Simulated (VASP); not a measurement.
# BaAlGeH (P3m1) in VASP: notebook

One crystal, BaAlGeH, is run at these levels: PBEsol, LDA; tasks: single point.

Program: VASP 6.6.1. These are calculated values, not measurements. Logs are shortened: lines on timing, memory, paths and dates and some standing lists are left out, and cuts for length are marked.

## 1. Starting point

It takes space group P3m1 (No. 156, trigonal). Conventional cell: a = 4.329 Å, b = 4.329 Å, c = 5.092 Å, α = 90.00°, β = 90.00°, γ = 120.00°. Ba (site symmetry 3m) is surrounded by 3 H at 2.57 Å. Al (site symmetry 3m) has 1 H at 1.74 Å as nearest neighbours. Ge (site symmetry 3m) is surrounded by 3 Al at 2.54 Å. H (site symmetry 3m) has 1 Al at 1.74 Å as nearest neighbours.

## 2. Single point, PBEsol

Contents of INCAR:

```
PREC = Accurate
ENCUT = 520
EDIFF = 1E-6
ISMEAR = 0
SIGMA = 0.01
LREAL = F
LASPH = T
NELM = 60
ALGO = Normal
ISIF = 2
LWAVE = F
LCHARG = F
GGA = PS
NBANDS = 22
```

Contents of KPOINTS:

```
regular mesh
0
Gamma
  9 9 6
```

Contents of POSCAR:

```
BaAlGeH
1.0
    4.3286374072      0.0000000000      0.0000000000
   -2.1643187036      3.7487099584      0.0000000000
    0.0000000000      0.0000000000      5.0923968762
Ba Al Ge H
1 1 1 1
Direct
    0.0000000000      0.0000000000     -0.0023509121
    0.6666666667      0.3333333333      0.5367110350
    0.3333333333      0.6666666667      0.4516919803
    0.6666666667      0.3333333333      0.8788478968
```

Potentials or basis: VASP PAW PBE potentials, release 64 (Ba_sv, Al, Ge_d, H).

Launch:

```console
> cat potpaw_PBE.64/Ba_sv/POTCAR potpaw_PBE.64/Al/POTCAR potpaw_PBE.64/Ge_d/POTCAR potpaw_PBE.64/H/POTCAR > POTCAR
> mpirun -np 1 vasp_std > vasp.out
```

OUTCAR:

```text
PREC = Accurate
   ENCUT = 520
   EDIFF = 1E-6
   ISMEAR = 0
   LREAL = F
   LASPH = T
   NELM = 60
   ISIF = 2
   GGA = PS

 ion  position               nearest neighbor table
   1  0.000  0.000  0.998-   4 2.57   4 2.57   4 2.57   3 3.40   3 3.40   3 3.40   2 3.43   2 3.43
                             2 3.43   2 3.71   2 3.71   2 3.71   3 3.74   3 3.74   3 3.74
   2  0.667  0.333  0.537-   4 1.74   3 2.54   3 2.54   3 2.54   1 3.43   1 3.43   1 3.43   1 3.71
                             1 3.71   1 3.71
   3  0.333  0.667  0.452-   2 2.54   2 2.54   2 2.54   1 3.40   1 3.40   1 3.40   1 3.74   1 3.74
                             1 3.74
   4  0.667  0.333  0.879-   2 1.74   1 2.57   1 2.57   1 2.57

  LATTYP: Found a hexagonal cell.
 ALAT       =     4.3286374072
 C/A-ratio  =     1.1764433925

  Lattice vectors:

 A1 = (   4.3286374072,   0.0000000000,   0.0000000000)
 A2 = (  -2.1643187036,   3.7487099584,   0.0000000000)
 A3 = (   0.0000000000,   0.0000000000,   5.0923968762)

Analysis of symmetry for initial positions (statically):
=====================================================================
 Subroutine PRICEL returns:
 Original cell was already a primitive cell.

 Routine SETGRP: Setting up the symmetry group for a
 hexagonal supercell.

 Subroutine GETGRP returns: Found  6 space group operations
 (whereof  6 operations were pure point group operations)
 out of a pool of 24 trial point group operations.

The static configuration has the point symmetry C_3v.

Analysis of symmetry for dynamics (positions and initial velocities):
=====================================================================
 Subroutine PRICEL returns:
 Original cell was already a primitive cell.

 Routine SETGRP: Setting up the symmetry group for a
 hexagonal supercell.

 Subroutine GETGRP returns: Found  6 space group operations
 (whereof  6 operations were pure point group operations)
 out of a pool of 24 trial point group operations.

The dynamic configuration has the point symmetry C_3v.

 Subroutine INISYM returns: Found  6 space group operations
 (whereof  6 operations are pure point group operations),
 and found     1 'primitive' translations

----------------------------------------------------------------------------------------

                                     Primitive cell

  volume of cell :      82.6333

  direct lattice vectors                    reciprocal lattice vectors
     4.328637407  0.000000000  0.000000000     0.231019581  0.133379217  0.000000000
[... 91 lines left out ...]
   LREAL  =      F    real-space projection
   EDIFFG = 0.1E-04   stopping-criterion for IOM
   NSW    =      0    number of steps for IOM
   IBRION =     -1    ionic relax: 0-MD 1-quasi-New 2-CG
   NFREE  =      0    steps in history (QN), initial steepest desc. (CG)
   ISIF   =      2    stress and relaxation
   ISYM   =      2    0-nonsym 1-usesym 2-fastsym
   POTIM  = 0.5000    time-step for ionic-motion
   TEBEG  =    0.0;   TEEND  =   0.0 temperature during run
   PSTRESS=    0.0 pullay stress
   NELECT =      28.0000    total number of electrons
   NUPDOWN=      -1.0000    fix difference up-down
   EMIN   =  10.00;   EMAX   =-10.00  energy-range for DOS
   EFERMI =   0.00;   METHOD = LEGACY
   ISMEAR =     0;   SIGMA  =   0.01  broadening in eV -4-tet -1-fermi 0-gaus
   EFERMI_NEDOS =   21; number of points for ismear=-14 and -15
   IALGO  =     38    algorithm
   IMIX   =      4    mixing-type and parameters
     AMIX     =   0.40;   BMIX     =  1.00
     AMIX_MAG =   1.60;   BMIX_MAG =  1.00
  volume/ion in A,a.u.               =      20.66       139.41
  Fermi-wavevector in a.u.,A,eV,Ry     =   1.141324  2.156790 17.723238  1.302621
  Thomas-Fermi vector in A             =   2.278025
   LORBIT       =      0    0 simple, 1 ext, 2 COOP (PROOUT), +10 PAW based schemes
   GGA     = PS    functional components
   LHFCALC =     F    Hartree Fock is set to
   AEXX    =    0.0000 exact exchange contribution
   IVDW    =     0    specifies the selected vdW correction
   LEPSILON=     F    determine dielectric tensor
   LRPA    =     F    only Hartree local field effects (RPA)
 non-spin polarized calculation
 Gauss-broadening in eV      SIGMA  =   0.01
  energy-cutoff  :      520.00
  volume of cell :       82.63
 maximum number of plane-waves:      2244
   NGX = 17   NGY = 17   NGZ = 19

 number of electron      28.0000004 magnetization

 Free energy of the ion-electron system (eV)
  ---------------------------------------------------
  ext. energy  EPLUGINS =         0.00000000
  ---------------------------------------------------
  free energy    TOTEN  =       -16.63727584 eV

  energy without entropy =      -16.63727584  energy(sigma->0) =      -16.63727584

 E-fermi :   3.9096     XC(G=0):  -9.6868

 val. band max:        3.7906285703   @ k =   0.0000   0.0000   0.5000
 cond. band min:       4.4391382225   @ k =   0.4444   0.0000   0.1667
 fundamental gap:      0.6485096522
 Fermi energy:         3.9095972106

 k-point     1 :       0.0000    0.0000    0.0000
  band No.  band energies     occupation
      1     -23.4290      2.00000
      2     -19.5828      2.00000
      3     -19.5828      2.00000
      4     -19.5417      2.00000
      5     -19.5417      2.00000
      6     -19.5387      2.00000
[... 589 lines left out ...]
     21       9.5681      0.00000
     22      10.6587      0.00000

 [... further k-points ...]

------------------------ aborting loop because EDIFF is reached ----------------------------------------

  FORCE on cell =-STRESS in cart. coord.  units (eV):
  Direction    XX          YY          ZZ          XY          YZ          ZX
  --------------------------------------------------------------------------------------
  -------------------------------------------------------------------------------------
  Total        0.2398280      0.2398280      0.2297147     -0.0000000      0.0000000      0.0000000
  in kB        4.6500245      4.6500245      4.4539380     -0.0000000      0.0000000      0.0000000
  external PRESSURE =       4.5846623 kB  Pullay stress =       0.0000000 kB

 VOLUME and BASIS-vectors are now :
 -----------------------------------------------------------------------------
  energy-cutoff  :      520.00
  volume of cell :       82.63
      direct lattice vectors                 reciprocal lattice vectors
     4.328637407  0.000000000  0.000000000     0.231019581  0.133379217  0.000000000
    -2.164318704  3.748709958  0.000000000     0.000000000  0.266758435  0.000000000
     0.000000000  0.000000000  5.092396876     0.000000000  0.000000000  0.196371183

 POSITION                                       TOTAL-FORCE (eV/Angst)
 -----------------------------------------------------------------------------------
      0.00000      0.00000      5.08043        -0.000000     -0.000000     -0.000049
      2.16432      1.24957      2.73315        -0.000000     -0.000000     -0.017113
     -0.00000      2.49914      2.30019         0.000000      0.000000      0.033275
      2.16432      1.24957      4.47544        -0.000000     -0.000000     -0.016113
 -----------------------------------------------------------------------------------
    total drift:                                0.000002     -0.000002     -0.000363

  FREE ENERGIE OF THE ION-ELECTRON SYSTEM (eV)
  ---------------------------------------------------
  free  energy   TOTEN  =       -16.6372758409 eV

  energy  without entropy=      -16.6372758409  energy(sigma->0) =      -16.63727584
```

stdout:

```text
POSCAR found type information on POSCAR BaAlGeH
 POSCAR found :  4 types and       4 ions
 scaLAPACK will be used
 -----------------------------------------------------------------------------
|                                                                             |
|                                                                             |
|     You enforced a specific xc type in the INCAR file but a different       |
|     I HOPE YOU KNOW WHAT YOU ARE DOING!                                     |
|                                                                             |
 -----------------------------------------------------------------------------

 LDA part: xc-table for (Slater+PW92), standard interpolation
 POSCAR, INCAR and KPOINTS ok, starting setup
 FFT: planning ... GRIDC
 FFT: planning ... GRID_SOFT
 FFT: planning ... GRID
 WAVECAR not read
 entering main loop
```

It took 59 s on 1 thread of Intel Xeon Platinum 8259CL at 2.50GHz (Skylake/Cascade Lake), shared host; peak memory 0.28 GiB.

Results:

- Free energy: -16.6373 eV
- Pressure: 0.5 GPa
- Largest force: 0.033 eV/Å
- Band gap on the k mesh: 0.65 eV, indirect (least direct gap 1.22 eV)

Forces in eV/Å, atoms in the order of the input:
```
Ba   0.000  0.000  0.000
Al   0.000  0.000 -0.017
Ge   0.000  0.000  0.033
H    0.000  0.000 -0.016
```

Caveat: the PAW data sets were made with another functional, which shifts forces and pressure a little; spin-orbit coupling is left out, which moves the levels of the heavy elements; an odd mesh through Γ misses points on the zone boundary, where band edges often lie. A hybrid or GW would open this gap; PBEsol tends to underestimate it.

## 3. Single point, LDA

Contents of INCAR:

```
  ALGO = Normal
  EDIFF = 1E-6
  ENCUT = 520
  GGA = CA
  ISIF = 2
  ISMEAR = 0
  LASPH = T
  LCHARG = F
  LREAL = F
  LWAVE = F
  NBANDS = 22
  NELM = 60
  PREC = Accurate
  SIGMA = 0.01
```

Contents of KPOINTS:

```
k-points
0
Gamma
  9 9 6
```

POSCAR is that of step 2.

Potentials or basis: VASP PAW LDA potentials, release 64 (Ba_sv, Al, Ge_d, H).

Launch:

```console
> cat potpaw_LDA.64/Ba_sv/POTCAR potpaw_LDA.64/Al/POTCAR potpaw_LDA.64/Ge_d/POTCAR potpaw_LDA.64/H/POTCAR > POTCAR
> mpirun -np 1 vasp_std > vasp.out
```

It took 56 s on 1 thread of Intel Xeon Platinum 8259CL at 2.50GHz (Skylake/Cascade Lake), shared host; peak memory 0.26 GiB.

The run converged. Its results:

| Item | Value |
| --- | --- |
| Free energy | -17.4331 eV |
| Pressure | -1.1 GPa |
| Largest force | 0.042 eV/Å |
| Band gap on the k mesh | 0.64 eV, indirect (least direct gap 1.22 eV) |

Forces in eV/Å, atoms in the order of the input:
```
Ba   0.000  0.000  0.009
Al   0.000  0.000 -0.001
Ge   0.000  0.000  0.033
H    0.000  0.000 -0.042
```

Stress tensor (GPa, compression positive):
```
-1.24  0.00  0.00
 0.00 -1.24  0.00
 0.00  0.00 -0.86
```

Levels at points of the mesh, in eV from the valence-band top:
```
           k point  band 11  band 12  band 13  band 14  band 15  band 16  band 17  band 18
(0.00, 0.00, 0.00)    -4.29    -0.82    -0.62    -0.62     1.01     3.25     3.25     4.29
(0.00, 0.00, 0.50)    -5.35    -0.19    -0.19     0.00     1.23     1.76     1.76     2.51
```

Caveat: spin-orbit coupling is left out, which moves the levels of the heavy elements; an odd mesh through Γ misses points on the zone boundary, where band edges often lie.

[end of part 1 of 2]
